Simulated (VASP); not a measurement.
# SeOF2 (Pca2_1) in VASP: electric field gradients with r2SCAN

Aim: the electric field gradients of SeOF2 with r2SCAN.

All numbers are computed with VASP 6.6.1; they aren't measurements. Logs are shortened: lines on timing, memory, paths and dates and some standing lists are left out, and cuts for length are marked.

### 1 The cell of the first run

It takes space group Pca2_1 (No. 29, orthorhombic). The conventional cell has a = 5.507 Å, b = 7.553 Å, c = 6.082 Å, α = 90.00°, β = 90.00°, γ = 90.00°. Se (site symmetry 1) has 1 O at 1.62 Å and 2 F at 1.74 to 1.76 Å within 2.2 Å. O (site symmetry 1) has 1 Se at 1.62 Å within 2.2 Å. F (site symmetry 1) has 1 Se at 1.76 Å within 2.3 Å. Within 2.3 Å of F (site symmetry 1) lie 1 Se at 1.74 Å.

### 2 Electric field gradients, r2SCAN

POSCAR reads:

```
SeOF2
1.0
    5.5071511700      0.0000000000      0.0000000000
    0.0000000000      7.5528057200      0.0000000000
    0.0000000000      0.0000000000      6.0823660400
Se O F
4 4 8
Direct
    0.4609110300      0.8152625000      0.7547759800
    0.5390889700      0.1847375000      0.2547759800
    0.0390889700      0.8152625000      0.2547759800
    0.9609110300      0.1847375000      0.7547759800
    0.2597746500      0.9085299300      0.3886199500
    0.2402253500      0.9085299300      0.8886199500
    0.7597746500      0.0914700700      0.3886199500
    0.7402253500      0.0914700700      0.8886199500
    0.1240083700      0.2748212800      0.9776746800
    0.6240083700      0.7251787200      0.9776746800
    0.8759916300      0.7251787200      0.4776746800
    0.3759916300      0.2748212800      0.4776746800
    0.8360653300      0.3911839700      0.6969274000
    0.1639346700      0.6088160300      0.1969274000
    0.6639346700      0.3911839700      0.1969274000
    0.3360653300      0.6088160300      0.6969274000
```

INCAR.step1 reads:

```
SYSTEM = SeOF2
PREC     = Accurate       ! precision mode
ENCUT    = 520            ! plane-wave cutoff, eV
ISMEAR   = -1             ! smearing method
SIGMA    = 0.02           ! smearing width, eV
LREAL    = Auto         
LASPH    = .TRUE.         ! aspherical terms in the spheres
NELM     = 100            ! most SCF steps
NBANDS   = 66             ! bands
GGA      = PE             ! functional
ALGO     = Normal         ! electronic algorithm
EDIFF    = 1E-4           ! SCF threshold, eV
LWAVE    = .TRUE.         ! write WAVECAR
LCHARG   = .FALSE.        ! write CHGCAR
```

INCAR.step2 reads:

```
SYSTEM = SeOF2
PREC     = Accurate       ! precision mode
ENCUT    = 520            ! plane-wave cutoff, eV
EDIFF    = 1E-8           ! SCF threshold, eV
ISMEAR   = -1             ! smearing method
SIGMA    = 0.02           ! smearing width, eV
LREAL    = Auto         
LASPH    = .TRUE.         ! aspherical terms in the spheres
NELM     = 100            ! most SCF steps
ALGO     = Normal         ! electronic algorithm
ISIF     = 2              ! what is computed and relaxed
LWAVE    = .FALSE.        ! write WAVECAR
LCHARG   = .FALSE.        ! write CHGCAR
METAGGA  = R2SCAN         ! meta-GGA
LMIXTAU  = .TRUE.       
LEFG     = .TRUE.       
NBANDS   = 66             ! bands
ISTART   = 1
```

KPOINTS reads:

```
Automatic mesh
0
G
  5 3 4
  0 0 0
```

Potentials or basis: VASP PAW PBE potentials, release 64 (Se, O, F).

Launch:

```
$ cat potpaw_PBE.64/Se/POTCAR potpaw_PBE.64/O/POTCAR potpaw_PBE.64/F/POTCAR > POTCAR
$ cp INCAR.step1 INCAR
$ mpirun -np 1 vasp_std > vasp.out
$ cp INCAR.step2 INCAR
$ mpirun -np 1 vasp_std > vasp.out
```

OUTCAR:

```text
SYSTEM = SeOF2
   PREC = Accurate
   ENCUT = 520
   EDIFF = 1E-8
   ISMEAR = -1
   LREAL = Auto
   LASPH = .TRUE.
   NELM = 100
   ISIF = 2
   METAGGA = R2SCAN
   ISTART = 1

 ion  position               nearest neighbor table
   1  0.461  0.815  0.755-   6 1.62  16 1.74  10 1.76
   2  0.539  0.185  0.255-   7 1.62  15 1.74  12 1.76
   3  0.039  0.815  0.255-   5 1.62  14 1.74  11 1.76
   4  0.961  0.185  0.755-   8 1.62  13 1.74   9 1.76
   5  0.260  0.909  0.389-   3 1.62
   6  0.240  0.909  0.889-   1 1.62
   7  0.760  0.091  0.389-   2 1.62
   8  0.740  0.091  0.889-   4 1.62
   9  0.124  0.275  0.978-   4 1.76
  10  0.624  0.725  0.978-   1 1.76
  11  0.876  0.725  0.478-   3 1.76
  12  0.376  0.275  0.478-   2 1.76
  13  0.836  0.391  0.697-   4 1.74
  14  0.164  0.609  0.197-   3 1.74
  15  0.664  0.391  0.197-   2 1.74
  16  0.336  0.609  0.697-   1 1.74

  LATTYP: Found a simple orthorhombic cell.
 ALAT       =     5.5071511700
 B/A-ratio  =     1.1044487163
 C/A-ratio  =     1.3714542214

  Lattice vectors:

 A1 = (  -5.5071511700,   0.0000000000,   0.0000000000)
 A2 = (   0.0000000000,   0.0000000000,   6.0823660400)
 A3 = (   0.0000000000,   7.5528057200,   0.0000000000)

Analysis of symmetry for initial positions (statically):
=====================================================================
 Subroutine PRICEL returns:
 Original cell was already a primitive cell.

 Routine SETGRP: Setting up the symmetry group for a
 simple orthorhombic supercell.

 Subroutine GETGRP returns: Found  4 space group operations
 (whereof  1 operations were pure point group operations)
 out of a pool of  8 trial point group operations.

The static configuration has the point symmetry C_1 .
 The point group associated with its full space group is C_2v.

Analysis of symmetry for dynamics (positions and initial velocities):
=====================================================================
 Subroutine PRICEL returns:
 Original cell was already a primitive cell.

 Routine SETGRP: Setting up the symmetry group for a
 simple orthorhombic supercell.

 Subroutine GETGRP returns: Found  4 space group operations
 (whereof  1 operations were pure point group operations)
 out of a pool of  8 trial point group operations.

The dynamic configuration has the point symmetry C_1 .
 The point group associated with its full space group is C_2v.

 Subroutine INISYM returns: Found  4 space group operations
 (whereof  1 operations are pure point group operations),
 and found     1 'primitive' translations

----------------------------------------------------------------------------------------

                                     Primitive cell

  volume of cell :     252.9926

  direct lattice vectors                    reciprocal lattice vectors
     5.507151170  0.000000000  0.000000000     0.181582086  0.000000000  0.000000000
     0.000000000  7.552805720  0.000000000     0.000000000  0.132401128  0.000000000
     0.000000000  0.000000000  6.082366040     0.000000000  0.000000000  0.164409704

  length of vectors
     5.507151170  7.552805720  6.082366040     0.181582086  0.132401128  0.164409704

  position of ions in fractional coordinates (direct lattice)
     0.460911030  0.815262500  0.754775980
     0.539088970  0.184737500  0.254775980
     0.039088970  0.815262500  0.254775980
     0.960911030  0.184737500  0.754775980
     0.259774650  0.908529930  0.388619950
     0.240225350  0.908529930  0.888619950
[... 8 lines left out ...]
     0.663934670  0.391183970  0.196927400
     0.336065330  0.608816030  0.696927400

  ion indices of the primitive-cell ions
   primitive index   ion index
                 1           1
                 2           2
[... 79 lines left out ...]
   EDIFF  = 0.1E-07   stopping-criterion for ELM
   LREAL  =      T    real-space projection
   EDIFFG = 0.1E-06   stopping-criterion for IOM
   NSW    =      0    number of steps for IOM
   IBRION =     -1    ionic relax: 0-MD 1-quasi-New 2-CG
   NFREE  =      0    steps in history (QN), initial steepest desc. (CG)
   ISIF   =      2    stress and relaxation
   ISYM   =      2    0-nonsym 1-usesym 2-fastsym
   POTIM  = 0.5000    time-step for ionic-motion
   TEBEG  =    0.0;   TEEND  =   0.0 temperature during run
   PSTRESS=    0.0 pullay stress
   NELECT =     104.0000    total number of electrons
   NUPDOWN=      -1.0000    fix difference up-down
   EMIN   =  10.00;   EMAX   =-10.00  energy-range for DOS
   EFERMI =   0.00;   METHOD = LEGACY
   ISMEAR =    -1;   SIGMA  =   0.02  broadening in eV -4-tet -1-fermi 0-gaus
   EFERMI_NEDOS =   21; number of points for ismear=-14 and -15
   IALGO  =     38    algorithm
   IMIX   =      4    mixing-type and parameters
     AMIX     =   0.40;   BMIX     =  1.00
     AMIX_MAG =   1.60;   BMIX_MAG =  1.00
  volume/ion in A,a.u.               =      15.81       106.70
  Fermi-wavevector in a.u.,A,eV,Ry     =   1.217260  2.300288 20.160048  1.481722
  Thomas-Fermi vector in A             =   2.352586
   LORBIT       =      0    0 simple, 1 ext, 2 COOP (PROOUT), +10 PAW based schemes
   METAGGA = R2SCAN    functional components
   LHFCALC =     F    Hartree Fock is set to
   AEXX    =    0.0000 exact exchange contribution
   IVDW    =     0    specifies the selected vdW correction
   LEPSILON=     F    determine dielectric tensor
   LRPA    =     F    only Hartree local field effects (RPA)
 non-spin polarized calculation
  energy-cutoff  :      520.00
  volume of cell :      252.99
 maximum number of plane-waves:      6834
 NGX is ok and might be reduce to    42
   NGX = 21   NGY = 29   NGZ = 23

 number of electron     104.0000029 magnetization

 Free energy of the ion-electron system (eV)
  ---------------------------------------------------
  ext. energy  EPLUGINS =         0.00000000
  ---------------------------------------------------
  free energy    TOTEN  =      -128.62022025 eV

  energy without entropy =     -128.62022025  energy(sigma->0) =     -128.62022025

 E-fermi :  -1.0780     XC(G=0):  -8.9737

 val. band max:       -1.4992256171   @ k =   0.0000   0.0000   0.0000
 cond. band min:       2.8676907298   @ k =   0.0000   0.0000   0.0000
 fundamental gap:      4.3669163469
 Fermi energy:        -1.0779772129

 k-point     1 :       0.0000    0.0000    0.0000
  band No.  band energies     occupation
      1     -26.3000      2.00000
      2     -26.2011      2.00000
      3     -26.0914      2.00000
      4     -26.0866      2.00000
      5     -25.1788      2.00000
      6     -25.1527      2.00000
[... 1195 lines left out ...]
     63       6.8702      0.00000
     64       6.8702      0.00000
 [bands above 64 left out]

------------------------ aborting loop because EDIFF is reached ----------------------------------------

  FORCE on cell =-STRESS in cart. coord.  units (eV):
  Direction    XX          YY          ZZ          XY          YZ          ZX
  --------------------------------------------------------------------------------------
  -------------------------------------------------------------------------------------
  Total        0.4668675      0.2148469      0.4314766      0.0000000      0.0000000      0.0000000
  in kB        2.9566260      1.3606040      2.7324988      0.0000000      0.0000000      0.0000000
  external PRESSURE =       2.3499096 kB  Pullay stress =       0.0000000 kB

 VOLUME and BASIS-vectors are now :
 -----------------------------------------------------------------------------
  energy-cutoff  :      520.00
  volume of cell :      252.99
      direct lattice vectors                 reciprocal lattice vectors
     5.507151170  0.000000000  0.000000000     0.181582086  0.000000000  0.000000000
     0.000000000  7.552805720  0.000000000     0.000000000  0.132401128  0.000000000
     0.000000000  0.000000000  6.082366040     0.000000000  0.000000000  0.164409704

 POSITION                                       TOTAL-FORCE (eV/Angst)
 -----------------------------------------------------------------------------------
      2.53831      6.15752      4.59082         0.024976     -0.014223     -0.045535
      2.96884      1.39529      1.54964        -0.024976      0.014223     -0.045535
      0.21527      6.15752      1.54964        -0.024976     -0.014223     -0.045535
      5.29188      1.39529      4.59082         0.024976      0.014223     -0.045535
      1.43062      6.86195      2.36373         0.016183      0.020923      0.019879
      1.32296      6.86195      5.40491        -0.016183      0.020923      0.019879
[... 8 lines left out ...]
      3.65639      2.95454      1.19778         0.014515      0.027679     -0.003480
      1.85076      4.59827      4.23897        -0.014515     -0.027679     -0.003480
 -----------------------------------------------------------------------------------
    total drift:                                0.000000      0.000000     -0.023021

  FREE ENERGIE OF THE ION-ELECTRON SYSTEM (eV)
  ---------------------------------------------------
  free  energy   TOTEN  =      -128.6202202525 eV

  energy  without entropy=     -128.6202202525  energy(sigma->0) =     -128.62022025

 Electric field gradients (V/A^2)
---------------------------------------------------------------------
 ion       V_xx      V_yy      V_zz      V_xy      V_xz      V_yz
---------------------------------------------------------------------
   1    -101.497   161.910   -60.412   -17.700   357.368    47.034
   2    -101.497   161.910   -60.412   -17.700  -357.368   -47.034
   3    -101.497   161.910   -60.412    17.700  -357.368    47.034
   4    -101.497   161.910   -60.412    17.700   357.368   -47.034
   5      40.711   -31.095    -9.616    66.734    69.060    41.111
   6      40.711   -31.095    -9.616   -66.734   -69.060    41.111
[... 8 lines left out ...]
  15     -57.034   155.584   -98.550   118.002   -29.345   -53.764
  16     -57.034   155.584   -98.550   118.002    29.345    53.764
---------------------------------------------------------------------

 Electric field gradients after diagonalization (V/A^2)
 (convention: |V_zz| > |V_xx| > |V_yy|)
----------------------------------------------------------------------
 ion       V_xx      V_yy      V_zz     asymmetry (V_yy - V_xx)/ V_zz
----------------------------------------------------------------------
   1     281.178   161.114  -442.292       0.271
   2     281.178   161.114  -442.292       0.271
   3     281.178   161.114  -442.292       0.271
   4     281.178   161.114  -442.292       0.271
   5     -70.971   -56.674   127.646       0.112
   6     -70.971   -56.674   127.646       0.112
[... 8 lines left out ...]
  15    -114.779  -105.034   219.813       0.044
  16    -114.779  -105.034   219.813       0.044
----------------------------------------------------------------------

           NMR quadrupolar parameters

 Cq : quadrupolar parameter    Cq=e*Q*V_zz/h
 eta: asymmetry parameters     (V_yy - V_xx)/ V_zz
 Q  : nuclear electric quadrupole moment in mb (millibarn)
----------------------------------------------------------------------
 ion       Cq(MHz)       eta       Q (mb)
----------------------------------------------------------------------
   1      -1.069       0.271       1.000
   2      -1.069       0.271       1.000
   3      -1.069       0.271       1.000
   4      -1.069       0.271       1.000
   5       0.309       0.112       1.000
   6       0.309       0.112       1.000
[... 8 lines left out ...]
  15       0.532       0.044       1.000
  16       0.532       0.044       1.000
----------------------------------------------------------------------
```

Wall time 16 min (1 thread of Intel Xeon Platinum 8559C (Emerald Rapids), shared host); peak memory 0.46 GiB.

Results:

```yaml
Free_energy: -128.6202 eV
Pressure: 0.2 GPa
Largest_force: 0.054 eV/Å
Band_gap_on_the_k_mesh: 4.37 eV
Largest_electric_field_gradient_by_atom: Se -442.3; O +127.6; F +211.5, +219.8 (each value once) V/Å²
```

Forces in eV/Å, atoms in the order of the input:
```
Se   0.025 -0.014 -0.046
Se  -0.025  0.014 -0.046
Se  -0.025 -0.014 -0.046
Se   0.025  0.014 -0.046
O    0.016  0.021  0.020
O   -0.016  0.021  0.020
O    0.016 -0.021  0.020
O   -0.016 -0.021  0.020
F    0.017  0.013  0.029
F    0.017 -0.013  0.029
F   -0.017 -0.013  0.029
F   -0.017  0.013  0.029
F   -0.015  0.028 -0.003
F    0.015 -0.028 -0.003
F    0.015  0.028 -0.003
F   -0.015 -0.028 -0.003
```

Electric field gradients, principal values (V/Å²):
```
atom     least    middle  greatest (by size)
1 Se   161.114   281.178            -442.292
2 Se   161.114   281.178            -442.292
3 Se   161.114   281.178            -442.292
4 Se   161.114   281.178            -442.292
 5 O   -56.674   -70.971             127.646
 6 O   -56.674   -70.971             127.646
 7 O   -56.674   -70.971             127.646
 8 O   -56.674   -70.971             127.646
 9 F  -102.193  -109.279             211.472
10 F  -102.193  -109.279             211.472
11 F  -102.193  -109.279             211.472
12 F  -102.193  -109.279             211.472
13 F  -105.034  -114.779             219.813
14 F  -105.034  -114.779             219.813
15 F  -105.034  -114.779             219.813
16 F  -105.034  -114.779             219.813
```

Caveat: without QUAD_EFG the Cq values of the log hold for a quadrupole moment of 1 mb, not for the nuclei; the PAW data sets were made with another functional, which shifts forces and pressure a little. A k mesh can miss the band edges.
